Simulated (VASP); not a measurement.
# CaNi2 (Fd-3m) in VASP: single point with r2SCAN

Aim: the single point of CaNi2 with r2SCAN.

Program: VASP 6.6.1. These are calculated values, not measurements. Logs are shortened: lines on timing, memory, paths and dates and some standing lists are left out, and cuts for length are marked.

**1. The cell of the first run**

The structure is cubic, space group Fd-3m (No. 227). The conventional cell has a = 7.345 Å, b = 7.345 Å, c = 7.345 Å, α = 90.00°, β = 90.00°, γ = 90.00°. Within 4.0 Å of Ca (site symmetry -43m) lie 12 Ni at 3.04 Å and 4 Ca at 3.18 Å. Within 3.4 Å of Ni (site symmetry -3m) lie 6 Ni at 2.60 Å and 6 Ca at 3.04 Å.

**2. Single point, r2SCAN (16.51 Å³/atom)**

File POSCAR:

```
CaNi2
1.0
    0.0000000000      3.6723458549      3.6723458549
    3.6723458549      0.0000000000      3.6723458549
    3.6723458549      3.6723458549      0.0000000000
Ca Ni
2 4
Direct
    0.0000000000      0.0000000000      0.0000000000
    0.2500000000      0.2500000000      0.2500000000
    0.6250000000      0.6250000000      0.6250000000
    0.1250000000      0.6250000000      0.6250000000
    0.6250000000      0.1250000000      0.6250000000
    0.6250000000      0.6250000000      0.1250000000
```

File INCAR.step1:

```
SYSTEM = CaNi2
PREC = Accurate ; ENCUT = 520
ISMEAR = 0 ; SIGMA = 0.1
LREAL = .False. ; LASPH = .True.
NELM = 60 ; NBANDS = 39
GGA = PE ; ALGO = Normal
EDIFF = 1E-4 ; LWAVE = .True.
LCHARG = .False.
```

File INCAR.step2:

```
SYSTEM = CaNi2
PREC = Accurate ; ENCUT = 520
EDIFF = 1E-6 ; ISMEAR = 0
SIGMA = 0.1 ; LREAL = .False.
LASPH = .True. ; NELM = 60
ALGO = Normal ; ISIF = 2
LWAVE = .False. ; LCHARG = .False.
METAGGA = R2SCAN ; LMIXTAU = .True.
NBANDS = 39 ; ISTART = 1
```

File KPOINTS:

```
regular mesh
0
Gamma
  10 10 10
  0 0 0
```

Potentials or basis: VASP PAW PBE potentials, release 64 (Ca_sv, Ni).

Run with:

```console
$ cat potpaw_PBE.64/Ca_sv/POTCAR potpaw_PBE.64/Ni/POTCAR > POTCAR
$ cp INCAR.step1 INCAR
$ mpirun -np 1 vasp_std > vasp.out
$ cp INCAR.step2 INCAR
$ mpirun -np 1 vasp_std > vasp.out
```

OUTCAR:

```text
SYSTEM = CaNi2
   PREC = Accurate
   ENCUT = 520
   EDIFF = 1E-6
   ISMEAR = 0
   LREAL = .False.
   LASPH = .True.
   NELM = 60
   ISIF = 2
   METAGGA = R2SCAN
   ISTART = 1

 ion  position               nearest neighbor table
   1  0.000  0.000  0.000-   3 3.04   5 3.04   6 3.04   3 3.04   4 3.04   6 3.04   3 3.04   4 3.04
                             5 3.04   4 3.04   5 3.04   6 3.04
   2  0.250  0.250  0.250-   4 3.04   5 3.04   6 3.04   3 3.04   4 3.04   5 3.04   3 3.04   4 3.04
                             6 3.04   3 3.04   5 3.04   6 3.04
   3  0.625  0.625  0.625-   4 2.60   5 2.60   6 2.60   6 2.60   5 2.60   4 2.60   1 3.04   2 3.04
                             1 3.04   2 3.04   1 3.04   2 3.04
   4  0.125  0.625  0.625-   3 2.60   6 2.60   5 2.60   3 2.60   5 2.60   6 2.60   2 3.04   1 3.04
                             1 3.04   2 3.04   2 3.04   1 3.04
   5  0.625  0.125  0.625-   3 2.60   6 2.60   3 2.60   4 2.60   6 2.60   4 2.60   2 3.04   1 3.04
                             2 3.04   2 3.04   1 3.04   1 3.04
   6  0.625  0.625  0.125-   3 2.60   3 2.60   4 2.60   5 2.60   5 2.60   4 2.60   1 3.04   2 3.04
                             1 3.04   2 3.04   1 3.04   2 3.04

  LATTYP: Found a face centered cubic cell.
 ALAT       =     7.3446917098

  Lattice vectors:

 A1 = (   0.0000000000,   3.6723458549,   3.6723458549)
 A2 = (   3.6723458549,   0.0000000000,   3.6723458549)
 A3 = (   3.6723458549,   3.6723458549,   0.0000000000)

Analysis of symmetry for initial positions (statically):
=====================================================================
 Subroutine PRICEL returns:
 Original cell was already a primitive cell.

 Routine SETGRP: Setting up the symmetry group for a
 face centered cubic supercell.

 Subroutine GETGRP returns: Found 48 space group operations
 (whereof 24 operations were pure point group operations)
 out of a pool of 48 trial point group operations.

The static configuration has the point symmetry T_d .
 The point group associated with its full space group is O_h .

Analysis of symmetry for dynamics (positions and initial velocities):
=====================================================================
 Subroutine PRICEL returns:
 Original cell was already a primitive cell.

 Routine SETGRP: Setting up the symmetry group for a
 face centered cubic supercell.

 Subroutine GETGRP returns: Found 48 space group operations
 (whereof 24 operations were pure point group operations)
 out of a pool of 48 trial point group operations.

The dynamic configuration has the point symmetry T_d .
 The point group associated with its full space group is O_h .

[... 111 lines left out ...]
   NFREE  =      0    steps in history (QN), initial steepest desc. (CG)
   ISIF   =      2    stress and relaxation
   ISYM   =      2    0-nonsym 1-usesym 2-fastsym
   POTIM  = 0.5000    time-step for ionic-motion
   TEBEG  =    0.0;   TEEND  =   0.0 temperature during run
   PSTRESS=    0.0 pullay stress
   NELECT =      60.0000    total number of electrons
   NUPDOWN=      -1.0000    fix difference up-down
   EMIN   =  10.00;   EMAX   =-10.00  energy-range for DOS
   EFERMI =   0.00;   METHOD = LEGACY
   ISMEAR =     0;   SIGMA  =   0.10  broadening in eV -4-tet -1-fermi 0-gaus
   EFERMI_NEDOS =   21; number of points for ismear=-14 and -15
   IALGO  =     38    algorithm
   IMIX   =      4    mixing-type and parameters
     AMIX     =   0.40;   BMIX     =  1.00
     AMIX_MAG =   1.60;   BMIX_MAG =  1.00
  volume/ion in A,a.u.               =      16.51       111.41
  Fermi-wavevector in a.u.,A,eV,Ry     =   1.385176  2.617603 26.105675  1.918713
  Thomas-Fermi vector in A             =   2.509611
   LORBIT       =      0    0 simple, 1 ext, 2 COOP (PROOUT), +10 PAW based schemes
   METAGGA = R2SCAN    functional components
   LHFCALC =     F    Hartree Fock is set to
   AEXX    =    0.0000 exact exchange contribution
   IVDW    =     0    specifies the selected vdW correction
   LEPSILON=     F    determine dielectric tensor
   LRPA    =     F    only Hartree local field effects (RPA)
 non-spin polarized calculation
 Gauss-broadening in eV      SIGMA  =   0.10
  energy-cutoff  :      520.00
  volume of cell :       99.05
 maximum number of plane-waves:      2701
   NGX = 19   NGY = 19   NGZ = 19

 number of electron      60.0000030 magnetization

 Free energy of the ion-electron system (eV)
  ---------------------------------------------------
  ext. energy  EPLUGINS =         0.00000000
  ---------------------------------------------------
  free energy    TOTEN  =       -62.37176645 eV

  energy without entropy =      -62.33879221  energy(sigma->0) =      -62.35527933

 E-fermi :   5.7282     XC(G=0): -11.7876

 val. band max:        5.7023077657   @ k =   0.2000   0.1000   0.0000
 cond. band min:       5.7338068561   @ k =   0.3000   0.1000   0.0000
 fundamental gap:      0.0314990904
 Fermi energy:         5.7281850075

 k-point     1 :       0.0000    0.0000    0.0000
  band No.  band energies     occupation
      1     -36.5813      2.00000
      2     -36.4632      2.00000
      3     -16.8597      2.00000
      4     -16.8597      2.00000
      5     -16.8596      2.00000
      6     -16.5996      2.00000
[... 997 lines left out ...]
     38      10.2090      0.00000
     39      10.5609      0.00000

 [... further k-points ...]

------------------------ aborting loop because EDIFF is reached ----------------------------------------

  FORCE on cell =-STRESS in cart. coord.  units (eV):
  Direction    XX          YY          ZZ          XY          YZ          ZX
  --------------------------------------------------------------------------------------
  -------------------------------------------------------------------------------------
  Total       -4.6156808     -4.6156808     -4.6156808      0.0000000     -0.0000000      0.0000000
  in kB      -74.6595944    -74.6595944    -74.6595944      0.0000000     -0.0000000      0.0000000
  external PRESSURE =     -74.6595944 kB  Pullay stress =       0.0000000 kB

 VOLUME and BASIS-vectors are now :
 -----------------------------------------------------------------------------
  energy-cutoff  :      520.00
  volume of cell :       99.05
      direct lattice vectors                 reciprocal lattice vectors
     0.000000000  3.672345855  3.672345855    -0.136152754  0.136152754  0.136152754
     3.672345855  0.000000000  3.672345855     0.136152754 -0.136152754  0.136152754
     3.672345855  3.672345855  0.000000000     0.136152754  0.136152754 -0.136152754

 POSITION                                       TOTAL-FORCE (eV/Angst)
 -----------------------------------------------------------------------------------
      0.00000      0.00000      0.00000        -0.000000     -0.000000     -0.000000
      1.83617      1.83617      1.83617         0.000000      0.000000      0.000000
      4.59043      4.59043      4.59043        -0.000000     -0.000000      0.000000
      4.59043      2.75426      2.75426        -0.000000     -0.000000      0.000000
      2.75426      4.59043      2.75426        -0.000000     -0.000000      0.000000
      2.75426      2.75426      4.59043        -0.000000     -0.000000      0.000000
 -----------------------------------------------------------------------------------
    total drift:                                0.000000      0.000000      0.000000

  FREE ENERGIE OF THE ION-ELECTRON SYSTEM (eV)
  ---------------------------------------------------
  free  energy   TOTEN  =       -62.3717664532 eV

  energy  without entropy=      -62.3387922145  energy(sigma->0) =      -62.35527933
```

Wall time 7.2 min (1 thread of Intel Xeon Platinum 8488C (Sapphire Rapids), shared host); peak memory 0.35 GiB.

What came out:

```yaml
Free_energy: -62.3718 eV
Pressure: -7.5 GPa
Band_gap_on_the_k_mesh: zero (bands 30 and 31 overlap by 0.77 eV)
```

Levels at points of the mesh, in eV from the Fermi level:
```tsv
k point	band 28	band 29	band 30	band 31	band 32	band 33
(0.00, 0.00, 0.00)	0.12	0.12	0.63	0.63	0.63	0.69
(0.50, 0.00, 0.00)	-0.60	-0.60	0.12	1.10	1.64	1.64
(0.50, 0.50, 0.00)	-0.67	-0.65	-0.65	0.70	0.70	1.43
```

Caveat: the cell stands under tension; the PAW data sets were made with another functional, which shifts forces and pressure a little. Spin polarisation is off, so any magnetic state and its effect on volume and gap are missing.

The gap in the log of VASP goes by the Fermi energy; the results here count the filled bands.